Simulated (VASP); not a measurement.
# HfMo2 (Fd-3m) in VASP: single point with PBEsol+D3(BJ)

Aim: the single point of HfMo2 with PBEsol+D3(BJ).

All numbers are computed with VASP 6.6.1; they aren't measurements. Logs are shortened: lines on timing, memory, paths and dates and some standing lists are left out, and cuts for length are marked.

## 1. The cell of the first run

Symmetry: Fd-3m, No. 227, cubic system. The conventional cell has a = 7.555 Å, b = 7.555 Å, c = 7.555 Å, α = 90.00°, β = 90.00°, γ = 90.00°. Within 4.1 Å of Hf (site symmetry -43m) lie 12 Mo at 3.13 Å and 4 Hf at 3.27 Å. Mo (site symmetry -3m) has 6 Mo at 2.67 Å and 6 Hf at 3.13 Å within 3.5 Å.

## 2. Single point, PBEsol+D3(BJ)

INCAR

```
SYSTEM = HfMo2
PREC = Accurate ; ENCUT = 520
EDIFF = 1E-6 ; ISMEAR = 1
SIGMA = 0.05 ; LREAL = .False.
LASPH = .True. ; NELM = 80
ALGO = Normal ; ISIF = 2
LWAVE = .False. ; LCHARG = .False.
GGA = PS ; IVDW = 12
NBANDS = 47
```

KPOINTS

```
Automatic mesh
0
Gamma
  5 5 5
  0 0 0
```

POSCAR

```
HfMo2
1.0
    0.0000000000      3.7775000000      3.7775000000
    3.7775000000      0.0000000000      3.7775000000
    3.7775000000      3.7775000000      0.0000000000
Hf Mo
2 4
Direct
    0.0000000000      0.0000000000      0.0000000000
    0.2500000000      0.2500000000      0.2500000000
    0.6250000000      0.6250000000      0.6250000000
    0.1250000000      0.6250000000      0.6250000000
    0.6250000000      0.6250000000      0.1250000000
    0.6250000000      0.1250000000      0.6250000000
```

Potentials or basis: VASP PAW PBE potentials, release 64 (Hf_pv, Mo_sv).

Launch:

```sh
$ cat potpaw_PBE.64/Hf_pv/POTCAR potpaw_PBE.64/Mo_sv/POTCAR > POTCAR
$ mpirun -np 1 vasp_std > vasp.out
```

OUTCAR:

```text
SYSTEM = HfMo2
   PREC = Accurate
   ENCUT = 520
   EDIFF = 1E-6
   ISMEAR = 1
   LREAL = .False.
   LASPH = .True.
   NELM = 80
   ISIF = 2
   GGA = PS
   IVDW = 12
 IVDW          = 12

 ion  position               nearest neighbor table
   1  0.000  0.000  0.000-   3 3.13   5 3.13   6 3.13   3 3.13   4 3.13   5 3.13   3 3.13   4 3.13
                             6 3.13   4 3.13   5 3.13   6 3.13   2 3.27   2 3.27   2 3.27   2 3.27
   2  0.250  0.250  0.250-   4 3.13   5 3.13   6 3.13   3 3.13   4 3.13   6 3.13   3 3.13   4 3.13
                             5 3.13   3 3.13   5 3.13   6 3.13   1 3.27   1 3.27   1 3.27   1 3.27
   3  0.625  0.625  0.625-   4 2.67   5 2.67   6 2.67   5 2.67   6 2.67   4 2.67   1 3.13   2 3.13
                             1 3.13   2 3.13   1 3.13   2 3.13
   4  0.125  0.625  0.625-   3 2.67   5 2.67   6 2.67   3 2.67   5 2.67   6 2.67   2 3.13   1 3.13
                             1 3.13   2 3.13   2 3.13   1 3.13
   5  0.625  0.625  0.125-   3 2.67   3 2.67   4 2.67   6 2.67   6 2.67   4 2.67   1 3.13   2 3.13
                             1 3.13   2 3.13   1 3.13   2 3.13
   6  0.625  0.125  0.625-   3 2.67   5 2.67   3 2.67   4 2.67   5 2.67   4 2.67   2 3.13   1 3.13
                             2 3.13   2 3.13   1 3.13   1 3.13

  LATTYP: Found a face centered cubic cell.
 ALAT       =     7.5550000000

  Lattice vectors:

 A1 = (   0.0000000000,   3.7775000000,   3.7775000000)
 A2 = (   3.7775000000,   0.0000000000,   3.7775000000)
 A3 = (   3.7775000000,   3.7775000000,   0.0000000000)

Analysis of symmetry for initial positions (statically):
=====================================================================
 Subroutine PRICEL returns:
 Original cell was already a primitive cell.

 Routine SETGRP: Setting up the symmetry group for a
 face centered cubic supercell.

 Subroutine GETGRP returns: Found 48 space group operations
 (whereof 24 operations were pure point group operations)
 out of a pool of 48 trial point group operations.

The static configuration has the point symmetry T_d .
 The point group associated with its full space group is O_h .

Analysis of symmetry for dynamics (positions and initial velocities):
=====================================================================
 Subroutine PRICEL returns:
 Original cell was already a primitive cell.

 Routine SETGRP: Setting up the symmetry group for a
 face centered cubic supercell.

 Subroutine GETGRP returns: Found 48 space group operations
 (whereof 24 operations were pure point group operations)
 out of a pool of 48 trial point group operations.

[... 98 lines left out ...]
   IBRION =     -1    ionic relax: 0-MD 1-quasi-New 2-CG
   NFREE  =      0    steps in history (QN), initial steepest desc. (CG)
   ISIF   =      2    stress and relaxation
   ISYM   =      2    0-nonsym 1-usesym 2-fastsym
   POTIM  = 0.5000    time-step for ionic-motion
   TEBEG  =    0.0;   TEEND  =   0.0 temperature during run
   PSTRESS=    0.0 pullay stress
   NELECT =      76.0000    total number of electrons
   NUPDOWN=      -1.0000    fix difference up-down
   EMIN   =  10.00;   EMAX   =-10.00  energy-range for DOS
   EFERMI =   0.00;   METHOD = LEGACY
   ISMEAR =     1;   SIGMA  =   0.05  broadening in eV -4-tet -1-fermi 0-gaus
   EFERMI_NEDOS =   21; number of points for ismear=-14 and -15
   IALGO  =     38    algorithm
   IMIX   =      4    mixing-type and parameters
     AMIX     =   0.40;   BMIX     =  1.00
     AMIX_MAG =   1.60;   BMIX_MAG =  1.00
  volume/ion in A,a.u.               =      17.97       121.25
  Fermi-wavevector in a.u.,A,eV,Ry     =   1.457018  2.753365 28.883824  2.122901
  Thomas-Fermi vector in A             =   2.573868
   LORBIT       =      0    0 simple, 1 ext, 2 COOP (PROOUT), +10 PAW based schemes
   GGA     = PS    functional components
   LHFCALC =     F    Hartree Fock is set to
   AEXX    =    0.0000 exact exchange contribution
   IVDW    =    12    specifies the selected vdW correction
   LEPSILON=     F    determine dielectric tensor
   LRPA    =     F    only Hartree local field effects (RPA)
 non-spin polarized calculation
 Methfessel and Paxton  Order N= 1 SIGMA  =   0.05
  energy-cutoff  :      520.00
  volume of cell :      107.81
 maximum number of plane-waves:      2924
   NGX = 19   NGY = 19   NGZ = 19

 number of electron      75.9999990 magnetization

 Free energy of the ion-electron system (eV)
  ---------------------------------------------------
  ext. energy  EPLUGINS =         0.00000000
  ---------------------------------------------------
  free energy    TOTEN  =       -69.01518752 eV

  energy without entropy =      -69.01196550  energy(sigma->0) =      -69.01411352

 E-fermi :   8.6917     XC(G=0): -12.6135

 val. band max:        8.6827111942   @ k =   0.2000   0.0000   0.0000
 cond. band min:       8.6944696473   @ k =   0.4000   0.2000   0.0000
 fundamental gap:      0.0117584531
 Fermi energy:         8.6917152852

 k-point     1 :       0.0000    0.0000    0.0000
  band No.  band energies     occupation
      1     -51.9031      2.00000
      2     -51.6113      2.00000
      3     -51.6113      2.00000
      4     -51.6113      2.00000
      5     -27.1352      2.00000
      6     -26.3050      2.00000
[... 489 lines left out ...]
     46      11.5096      0.00000
     47      11.5269      0.00000

------------------------ aborting loop because EDIFF is reached ----------------------------------------

 Edisp (eV)   -3.73667

 E8    (eV) :    -2.6790

  FORCE on cell =-STRESS in cart. coord.  units (eV):
  Direction    XX          YY          ZZ          XY          YZ          ZX
  --------------------------------------------------------------------------------------
  -------------------------------------------------------------------------------------
  Total      -7.20948    -7.20948    -7.20948     0.00000     0.00000     0.00000
  in kB    -107.14475  -107.14475  -107.14475     0.00000     0.00000     0.00000
  external pressure =     -107.14 kB  Pullay stress =        0.00 kB

 VOLUME and BASIS-vectors are now :
 -----------------------------------------------------------------------------
  energy-cutoff  :      520.00
  volume of cell :      107.81
      direct lattice vectors                 reciprocal lattice vectors
     0.000000000  3.777500000  3.777500000    -0.132362674  0.132362674  0.132362674
     3.777500000  0.000000000  3.777500000     0.132362674 -0.132362674  0.132362674
     3.777500000  3.777500000  0.000000000     0.132362674  0.132362674 -0.132362674

 POSITION                                       TOTAL-FORCE (eV/Angst)
 -----------------------------------------------------------------------------------
      0.00000      0.00000      0.00000         0.000000      0.000000      0.000000
      1.88875      1.88875      1.88875        -0.000000     -0.000000     -0.000000
      4.72187      4.72187      4.72187         0.000000      0.000000      0.000000
      4.72187      2.83312      2.83312         0.000000      0.000000      0.000000
      2.83312      2.83312      4.72187         0.000000      0.000000      0.000000
      2.83312      4.72187      2.83312         0.000000      0.000000      0.000000
 -----------------------------------------------------------------------------------
    total drift:                                0.000000      0.000000      0.000000

  FREE ENERGIE OF THE ION-ELECTRON SYSTEM (eV)
  ---------------------------------------------------
  free  energy   TOTEN  =       -72.7518525318 eV

  energy  without entropy=      -72.7486305065  energy(sigma->0) =      -72.75077852
```

stdout:

```text
POSCAR found type information on POSCAR HfMo
 POSCAR found :  2 types and       6 ions
 scaLAPACK will be used
 -----------------------------------------------------------------------------
|                                                                             |
|                                                                             |
|     You enforced a specific xc type in the INCAR file but a different       |
|     I HOPE YOU KNOW WHAT YOU ARE DOING!                                     |
|                                                                             |
 -----------------------------------------------------------------------------

 LDA part: xc-table for (Slater+PW92), standard interpolation
 POSCAR, INCAR and KPOINTS ok, starting setup
 FFT: planning ... GRIDC
 FFT: planning ... GRID_SOFT
 FFT: planning ... GRID
 WAVECAR not read
 entering main loop
```

It took 2 min on 1 thread of AMD EPYC 7R13, shared host; peak memory 0.23 GiB.

Results:

```yaml
Free_energy: -72.7519 eV
Pressure: -10.7 GPa
Band_gap_on_the_k_mesh: zero (band 38 reaches 9.67 eV, above the bottom of band 39 at 8.39 eV)
Dispersion_energy_per_atom: -0.623 eV
```

Levels at points of the mesh, in eV from the Fermi level:
```csv
k point,band 35,band 36,band 37,band 38,band 39,band 40
"(0.00, 0.00, 0.00)",0.47,0.47,0.47,0.98,0.98,0.98
```

Caveat: three body term missing; the PAW data sets were made with another functional, which shifts forces and pressure a little; spin-orbit coupling is left out, which moves the levels of the heavy elements; pairwise dispersion overbinds metals, which lowers pressure and volume.
